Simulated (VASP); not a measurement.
# LaTiO3 (Pm-3m) in VASP: notebook

LaTiO3 is run at these levels: PBEsol; tasks: single point.

Program: VASP 6.6.1. These are calculated values, not measurements. Logs are shortened: lines on timing, memory, paths and dates and some standing lists are left out, and cuts for length are marked.

## Step 1: The cell of the first run

The structure is cubic, space group Pm-3m (No. 221). Conventional cell: a = 3.920 Å, b = 3.920 Å, c = 3.920 Å, α = 90.00°, β = 90.00°, γ = 90.00°. La (site symmetry m-3m) has 12 O at 2.77 Å and 8 Ti at 3.39 Å within 3.7 Å. Ti (site symmetry m-3m) has 6 O at 1.96 Å within 2.6 Å. Within 2.6 Å of O (site symmetry 4/mmm) lie 2 Ti at 1.96 Å.

## Step 2: Single point, PBEsol

INCAR reads:

```
PREC = Accurate
ENCUT = 520
EDIFF = 1E-7
ISMEAR = -1
SIGMA = 0.1
LREAL = False
LASPH = True
NELM = 60
ALGO = Normal
ISIF = 2
LWAVE = False
LCHARG = True
GGA = PS
LELF = True
LVHAR = True
NBANDS = 28
```

KPOINTS reads:

```
Automatic mesh
0
Gamma
  2 2 2
```

POSCAR reads:

```
LaTiO3
1.0
    3.9200000000      0.0000000000      0.0000000000
    0.0000000000      3.9200000000      0.0000000000
    0.0000000000      0.0000000000      3.9200000000
La Ti O
1 1 3
Direct
    0.0000000000      0.0000000000      0.0000000000
    0.5000000000      0.5000000000      0.5000000000
    0.5000000000      0.5000000000      0.0000000000
    0.0000000000      0.5000000000      0.5000000000
    0.5000000000      0.0000000000      0.5000000000
```

Potentials or basis: VASP PAW PBE potentials, release 64 (La, Ti_sv, O).

Launch:

```bash
> cat potpaw_PBE.64/La/POTCAR potpaw_PBE.64/Ti_sv/POTCAR potpaw_PBE.64/O/POTCAR > POTCAR
> mpirun -np 1 vasp_std > vasp.out
```

OUTCAR:

```text
PREC = Accurate
   ENCUT = 520
   EDIFF = 1E-7
   ISMEAR = -1
   LREAL = False
   LASPH = True
   NELM = 60
   ISIF = 2
   GGA = PS

 ion  position               nearest neighbor table
   1  0.000  0.000  0.000-   3 2.77   4 2.77   5 2.77   4 2.77   5 2.77   3 2.77   4 2.77   4 2.77
                             3 2.77   5 2.77   5 2.77   3 2.77
   2  0.500  0.500  0.500-   3 1.96   4 1.96   5 1.96   3 1.96   5 1.96   4 1.96
   3  0.500  0.500  0.000-   2 1.96   2 1.96   1 2.77   1 2.77   1 2.77   1 2.77
   4  0.000  0.500  0.500-   2 1.96   2 1.96   1 2.77   1 2.77   1 2.77   1 2.77
   5  0.500  0.000  0.500-   2 1.96   2 1.96   1 2.77   1 2.77   1 2.77   1 2.77

  LATTYP: Found a simple cubic cell.
 ALAT       =     3.9200000000

  Lattice vectors:

 A1 = (   3.9200000000,   0.0000000000,   0.0000000000)
 A2 = (   0.0000000000,   3.9200000000,   0.0000000000)
 A3 = (   0.0000000000,   0.0000000000,   3.9200000000)

Analysis of symmetry for initial positions (statically):
=====================================================================
 Subroutine PRICEL returns:
 Original cell was already a primitive cell.

 Routine SETGRP: Setting up the symmetry group for a
 simple cubic supercell.

 Subroutine GETGRP returns: Found 48 space group operations
 (whereof 48 operations were pure point group operations)
 out of a pool of 48 trial point group operations.

The static configuration has the point symmetry O_h .

Analysis of symmetry for dynamics (positions and initial velocities):
=====================================================================
 Subroutine PRICEL returns:
 Original cell was already a primitive cell.

 Routine SETGRP: Setting up the symmetry group for a
 simple cubic supercell.

 Subroutine GETGRP returns: Found 48 space group operations
 (whereof 48 operations were pure point group operations)
 out of a pool of 48 trial point group operations.

The dynamic configuration has the point symmetry O_h .

 Subroutine INISYM returns: Found 48 space group operations
 (whereof 48 operations are pure point group operations),
 and found     1 'primitive' translations

----------------------------------------------------------------------------------------

                                     Primitive cell

  volume of cell :      60.2363

  direct lattice vectors                    reciprocal lattice vectors
     3.920000000  0.000000000  0.000000000     0.255102041  0.000000000  0.000000000
     0.000000000  3.920000000  0.000000000     0.000000000  0.255102041  0.000000000
     0.000000000  0.000000000  3.920000000     0.000000000  0.000000000  0.255102041

  length of vectors
     3.920000000  3.920000000  3.920000000     0.255102041  0.255102041  0.255102041

  position of ions in fractional coordinates (direct lattice)
     0.000000000  0.000000000  0.000000000
     0.500000000  0.500000000  0.500000000
     0.500000000  0.500000000  0.000000000
     0.000000000  0.500000000  0.500000000
     0.500000000  0.000000000  0.500000000

  ion indices of the primitive-cell ions
   primitive index   ion index
                 1           1
                 2           2
                 3           3
                 4           4
                 5           5

----------------------------------------------------------------------------------------

 KPOINTS: Automatic mesh

Automatic generation of k-mesh.
 Grid dimensions read from file:
 generate k-points for:    2    2    2

 Generating k-lattice:

  Cartesian coordinates                     Fractional coordinates (reciprocal lattice)
     0.127551020  0.000000000  0.000000000     0.500000000  0.000000000  0.000000000
     0.000000000  0.127551020  0.000000000     0.000000000  0.500000000  0.000000000
     0.000000000  0.000000000  0.127551020     0.000000000  0.000000000  0.500000000

  Length of vectors
     0.127551020  0.127551020  0.127551020

  Shift w.r.t. Gamma in fractional coordinates (k-lattice)
     0.000000000  0.000000000  0.000000000

 Subroutine IBZKPT returns following result:
 ===========================================

 Found      4 irreducible k-points:

 Following reciprocal coordinates:
            Coordinates               Weight
  0.000000  0.000000  0.000000      1.000000
  0.500000  0.000000  0.000000      3.000000
  0.500000  0.500000  0.000000      3.000000
  0.500000  0.500000  0.500000      1.000000
   k-points           NKPTS =      4   k-points in BZ     NKDIM =      4   number of bands    NBANDS=     28
   number of dos      NEDOS =    301   number of ions     NIONS =      5
   total plane-waves  NPLWV =  27000
   dimension x,y,z NGX =    30 NGY =   30 NGZ =   30
   dimension x,y,z NGXF=    60 NGYF=   60 NGZF=   60
   ions per type =               1   1   3
   NGX,Y,Z   is equivalent  to a cutoff of  12.72, 12.72, 12.72 a.u.
   NGXF,Y,Z  is equivalent  to a cutoff of  25.45, 25.45, 25.45 a.u.
 SYSTEM =  unknown system
   PREC   = accura    normal or accurate (medium, high low for compatibility)
   ISTART =      0    job   : 0-new  1-cont  2-samecut
   ICHARG =      2    charge: 1-file 2-atom 10-const
   ISPIN  =      1    spin polarized calculation?
   LNONCOLLINEAR =      F non collinear calculations
   LSORBIT =      F    spin-orbit coupling
   LASPH  =      T    aspherical Exc in radial PAW
   ENCUT  =  520.0 eV  38.22 Ry    6.18 a.u.   7.29  7.29  7.29*2*pi/ulx,y,z
   NELM   =     60;   NELMIN=  2; NELMDL= -5     # of ELM steps
   EDIFF  = 0.1E-06   stopping-criterion for ELM
   LREAL  =      F    real-space projection
   EDIFFG = 0.1E-05   stopping-criterion for IOM
   NSW    =      0    number of steps for IOM
   IBRION =     -1    ionic relax: 0-MD 1-quasi-New 2-CG
   NFREE  =      0    steps in history (QN), initial steepest desc. (CG)
   ISIF   =      2    stress and relaxation
   ISYM   =      2    0-nonsym 1-usesym 2-fastsym
   POTIM  = 0.5000    time-step for ionic-motion
   TEBEG  =    0.0;   TEEND  =   0.0 temperature during run
   PSTRESS=    0.0 pullay stress
   NELECT =      41.0000    total number of electrons
   NUPDOWN=      -1.0000    fix difference up-down
   EMIN   =  10.00;   EMAX   =-10.00  energy-range for DOS
   EFERMI =   0.00;   METHOD = LEGACY
   ISMEAR =    -1;   SIGMA  =   0.10  broadening in eV -4-tet -1-fermi 0-gaus
   EFERMI_NEDOS =   21; number of points for ismear=-14 and -15
   IALGO  =     38    algorithm
   IMIX   =      4    mixing-type and parameters
     AMIX     =   0.40;   BMIX     =  1.00
     AMIX_MAG =   1.60;   BMIX_MAG =  1.00
  volume/ion in A,a.u.               =      12.05        81.30
  Fermi-wavevector in a.u.,A,eV,Ry     =   1.440069  2.721336 28.215755  2.073800
  Thomas-Fermi vector in A             =   2.558854
   LORBIT       =      0    0 simple, 1 ext, 2 COOP (PROOUT), +10 PAW based schemes
   GGA     = PS    functional components
   LHFCALC =     F    Hartree Fock is set to
   AEXX    =    0.0000 exact exchange contribution
   IVDW    =     0    specifies the selected vdW correction
   LEPSILON=     F    determine dielectric tensor
   LRPA    =     F    only Hartree local field effects (RPA)
 non-spin polarized calculation
  energy-cutoff  :      520.00
  volume of cell :       60.24
 maximum number of plane-waves:      1647
 NGX is ok and might be reduce to    30
   NGX = 15   NGY = 15   NGZ = 15

 number of electron      40.9999999 magnetization

 Free energy of the ion-electron system (eV)
  ---------------------------------------------------
  ext. energy  EPLUGINS =         0.00000000
  ---------------------------------------------------
  free energy    TOTEN  =       -45.64069519 eV

  energy without entropy =      -45.55431255  energy(sigma->0) =      -45.59750387

 E-fermi :  10.0454     XC(G=0): -11.9613

 val. band max:        9.8542343999   @ k =   0.0000   0.0000   0.0000
 cond. band min:      10.0676613430   @ k =   0.5000   0.0000   0.0000
 fundamental gap:      0.2134269431
 Fermi energy:        10.0454362810

 k-point     1 :       0.0000    0.0000    0.0000
  band No.  band energies     occupation
      1     -47.2469      2.00000
      2     -23.6964      2.00000
      3     -23.6964      2.00000
      4     -23.6964      2.00000
      5     -23.3875      2.00000
      6      -9.8753      2.00000
      7      -8.9646      2.00000
      8      -8.9646      2.00000
      9      -6.9537      2.00000
     10      -6.9537      2.00000
     11      -6.9537      2.00000
     12       4.6763      2.00000
     13       4.6763      2.00000
     14       4.6763      2.00000
     15       5.7587      2.00000
     16       5.7587      2.00000
     17       5.7587      2.00000
     18       7.1163      2.00000
     19       7.1163      2.00000
     20       7.1163      2.00000
     21       9.8542      1.74249
     22       9.8542      1.74249
     23       9.8542      1.74249
     24      10.4073      0.05225
     25      10.4073      0.05225
     26      11.6789      0.00000
     27      11.8689      0.00000
     28      11.8689      0.00000

 k-point     2 :       0.5000    0.0000    0.0000
  band No.  band energies     occupation
      1     -47.2451      2.00000
      2     -23.8479      2.00000
      3     -23.6925      2.00000
      4     -23.6925      2.00000
      5     -23.2626      2.00000
      6     -10.4431      2.00000
      7      -8.9150      2.00000
      8      -8.6075      2.00000
      9      -6.8634      2.00000
     10      -6.8634      2.00000
     11      -6.0822      2.00000
     12       3.4450      2.00000
     13       4.1745      2.00000
     14       4.1745      2.00000
     15       4.6805      2.00000
     16       4.7983      2.00000
     17       5.0173      2.00000
     18       5.0173      2.00000
     19       6.6507      2.00000
     20       6.6507      2.00000
     21      10.0677      0.88933
     22      11.3805      0.00000
     23      11.5658      0.00000
     24      11.5658      0.00000
     25      11.6547      0.00000
     26      11.8948      0.00000
     27      11.8948      0.00000
     28      12.0495      0.00000

 k-point     3 :       0.5000    0.5000    0.0000
  band No.  band energies     occupation
      1     -47.2433      2.00000
      2     -23.7834      2.00000
      3     -23.7834      2.00000
      4     -23.6890      2.00000
      5     -23.2811      2.00000
      6      -9.3341      2.00000
      7      -9.2979      2.00000
      8      -9.2979      2.00000
      9      -6.7522      2.00000
     10      -6.4218      2.00000
     11      -6.4218      2.00000
     12       2.5372      2.00000
     13       3.0639      2.00000
     14       3.6923      2.00000
     15       4.1439      2.00000
     16       4.1439      2.00000
     17       5.7809      2.00000
     18       5.8293      2.00000
     19       5.8293      2.00000
     20       7.0108      2.00000
     21      11.4322      0.00000
     22      11.4322      0.00000
     23      11.6730      0.00000
     24      11.7302      0.00000
     25      11.7829      0.00000
     26      11.8026      0.00000
     27      11.8026      0.00000
     28      12.1514      0.00000

 k-point     4 :       0.5000    0.5000    0.5000
  band No.  band energies     occupation
      1     -47.2416      2.00000
      2     -23.7781      2.00000
      3     -23.7781      2.00000
      4     -23.7781      2.00000
      5     -23.2366      2.00000
      6      -8.6297      2.00000
      7      -8.6297      2.00000
      8      -8.6297      2.00000
      9      -7.4545      2.00000
     10      -7.4545      2.00000
     11      -7.4545      2.00000
     12       2.8142      2.00000
     13       3.7143      2.00000
     14       3.7143      2.00000
     15       4.0746      2.00000
     16       4.0746      2.00000
     17       4.0746      2.00000
     18       7.0492      2.00000
     19       7.0492      2.00000
     20       7.0492      2.00000
     21      11.4874      0.00000
     22      11.4874      0.00000
     23      11.4874      0.00000
     24      11.8015      0.00000
     25      11.9986      0.00000
     26      11.9986      0.00000
     27      11.9987      0.00000
     28      12.3613      0.00000

------------------------ aborting loop because EDIFF is reached ----------------------------------------

  FORCE on cell =-STRESS in cart. coord.  units (eV):
  Direction    XX          YY          ZZ          XY          YZ          ZX
  --------------------------------------------------------------------------------------
  -------------------------------------------------------------------------------------
  Total       -0.4194079     -0.4194079     -0.4194079     -0.0000000      0.0000000     -0.0000000
  in kB      -11.1554978    -11.1554978    -11.1554978     -0.0000000      0.0000000     -0.0000000
  external PRESSURE =     -11.1554978 kB  Pullay stress =       0.0000000 kB

 VOLUME and BASIS-vectors are now :
 -----------------------------------------------------------------------------
  energy-cutoff  :      520.00
  volume of cell :       60.24
      direct lattice vectors                 reciprocal lattice vectors
     3.920000000  0.000000000  0.000000000     0.255102041  0.000000000  0.000000000
     0.000000000  3.920000000  0.000000000     0.000000000  0.255102041  0.000000000
     0.000000000  0.000000000  3.920000000     0.000000000  0.000000000  0.255102041

 POSITION                                       TOTAL-FORCE (eV/Angst)
 -----------------------------------------------------------------------------------
      0.00000      0.00000      0.00000         0.000000      0.000000      0.000000
      1.96000      1.96000      1.96000         0.000000      0.000000      0.000000
      1.96000      1.96000      0.00000         0.000000      0.000000      0.000000
      0.00000      1.96000      1.96000         0.000000      0.000000      0.000000
      1.96000      0.00000      1.96000         0.000000      0.000000      0.000000
 -----------------------------------------------------------------------------------
    total drift:                                0.000000      0.000000     -0.000000

  FREE ENERGIE OF THE ION-ELECTRON SYSTEM (eV)
  ---------------------------------------------------
  free  energy   TOTEN  =       -45.6406951927 eV

  energy  without entropy=      -45.5543125500  energy(sigma->0) =      -45.59750387
```

Wall time 12 s (1 thread of Intel Xeon Platinum 8375C at 2.90GHz (Ice Lake), shared host); peak memory 0.17 GiB.

Results:

- Free energy: -45.6407 eV
- Pressure: -1.1 GPa
- Band gap on the k mesh: zero (an odd number of electrons rules out a gap without spin polarisation)

Caveat: the k points lie up to 0.80 Å⁻¹ apart, too coarse for converged energies and pressures of a metal; the PAW data sets were made with another functional, which shifts forces and pressure a little; spin-orbit coupling is left out, which moves the levels of the heavy elements; an odd number of electrons without spin polarisation forces a metal; a magnetic or distorted state may lie lower; semilocal functionals often make such compounds metallic where correlation or magnetic order opens a gap, which also shifts bond lengths.

## Step 3: Single point, PBEsol

INCAR: that of step 2 with these lines changed.

```diff
@@ -11,6 +11,4 @@
 LWAVE = False
-LCHARG = True
+LCHARG = False
 GGA = PS
-LELF = True
-LVHAR = True
 NBANDS = 28
```

KPOINTS reads:

```
Automatic mesh
0
Gamma
  3 3 3
```

POSCAR is that of step 2.

Potentials or basis: VASP PAW PBE potentials, release 64 (La, Ti_sv, O).

Launch:

```bash
> cat potpaw_PBE.64/La/POTCAR potpaw_PBE.64/Ti_sv/POTCAR potpaw_PBE.64/O/POTCAR > POTCAR
> mpirun -np 1 vasp_std > vasp.out
```

It took 14 s on 1 thread of Intel Xeon Platinum 8375C at 2.90GHz (Ice Lake), shared host; peak memory 0.17 GiB.

The run converged. Its results:

```yaml
Free_energy: -45.8504 eV
Pressure: -2.3 GPa
Band_gap_on_the_k_mesh: zero (an odd number of electrons rules out a gap without spin polarisation)
```

Levels at points of the mesh, in eV from the Fermi level:
```
           k point  band 16  band 17  band 18  band 19  band 20  band 21  band 22  band 23  band 24  band 25
(0.00, 0.00, 0.00)    -5.34    -5.34    -4.04    -4.04    -4.04    -1.24    -1.24    -1.24    -0.49    -0.49
```

Caveat: the k points lie up to 0.53 Å⁻¹ apart, too coarse for converged energies and pressures of a metal; the PAW data sets were made with another functional, which shifts forces and pressure a little; spin-orbit coupling is left out, which moves the levels of the heavy elements; an odd number of electrons without spin polarisation forces a metal; a magnetic or distorted state may lie lower; semilocal functionals often make such compounds metallic where correlation or magnetic order opens a gap, which also shifts bond lengths.

## Step 4: Single point, PBEsol

INCAR reads:

```
SYSTEM = LaTiO3
PREC = Accurate
ENCUT = 520
EDIFF = 1E-6
ISMEAR = -1
SIGMA = 0.1
LREAL = .False.
LASPH = .True.
NELM = 100
ALGO = Normal
ISIF = 2
LWAVE = .False.
LCHARG = .True.
GGA = PS
LELF = .True.
LVHAR = .True.
NBANDS = 28
```

KPOINTS reads:

```
Automatic mesh
0
Gamma
  4 4 4
  0 0 0
```

POSCAR is that of step 3.

Launch:

```bash
> cat potpaw_PBE.64/La/POTCAR potpaw_PBE.64/Ti_sv/POTCAR potpaw_PBE.64/O/POTCAR > POTCAR
> mpirun -np 1 vasp_std > vasp.out
```

Run time: 24 s. Hardware: 1 thread of Intel Xeon Platinum 8375C at 2.90GHz (Ice Lake), shared host; peak memory 0.19 GiB.

Results (log left out):

- Free energy: -45.7200 eV
- Pressure: -1.4 GPa
- Band gap on the k mesh: zero (an odd number of electrons rules out a gap without spin polarisation)

Levels at points of the mesh, in eV from the Fermi level:
| k point | band 17 | band 18 | band 19 | band 20 | band 21 | band 22 | band 23 | band 24 |
| --- | --- | --- | --- | --- | --- | --- | --- | --- |
| (0.00, 0.00, 0.00) | -5.16 | -3.85 | -3.85 | -3.85 | -1.00 | -1.00 | -1.00 | -0.35 |
| (0.50, 0.00, 0.00) | -5.89 | -5.89 | -4.32 | -4.32 | -0.76 | 0.84 | 0.90 | 0.90 |
| (0.50, 0.50, 0.00) | -5.19 | -5.09 | -5.09 | -3.93 | 0.89 | 0.89 | 1.13 | 1.21 |
| (0.50, 0.50, 0.50) | -6.82 | -3.89 | -3.89 | -3.89 | 0.94 | 0.94 | 0.94 | 1.27 |

Caveat: the k points lie up to 0.40 Å⁻¹ apart, too coarse for converged energies and pressures of a metal; the PAW data sets were made with another functional, which shifts forces and pressure a little; spin-orbit coupling is left out, which moves the levels of the heavy elements; an odd number of electrons without spin polarisation forces a metal; a magnetic or distorted state may lie lower; semilocal functionals often make such compounds metallic where correlation or magnetic order opens a gap, which also shifts bond lengths.

## Step 5: The runs side by side

```tsv
k mesh	gap on the mesh (eV)	pressure (GPa)
2 × 2 × 2	none	-1.1
3 × 3 × 3	none	-2.3
4 × 4 × 4	none	-1.4
```

Alike in all rows: task single point; level PBEsol; potentials or basis VASP PAW PBE potentials, release 64 (La, Ti_sv, O); no spin polarisation; cell as given; cutoff (eV) 520; smearing fermi-dirac 0.1 eV.

Caveats: all runs use coarse meshes; the PAW data sets were made with another functional, which shifts forces and pressure a little; spin-orbit coupling is left out, which moves the levels of the heavy elements; an odd number of electrons without spin polarisation forces a metal; a magnetic or distorted state may lie lower; semilocal functionals often make such compounds metallic where correlation or magnetic order opens a gap, which also shifts bond lengths.

Absolute energies hang on the potentials; compare differences alone.
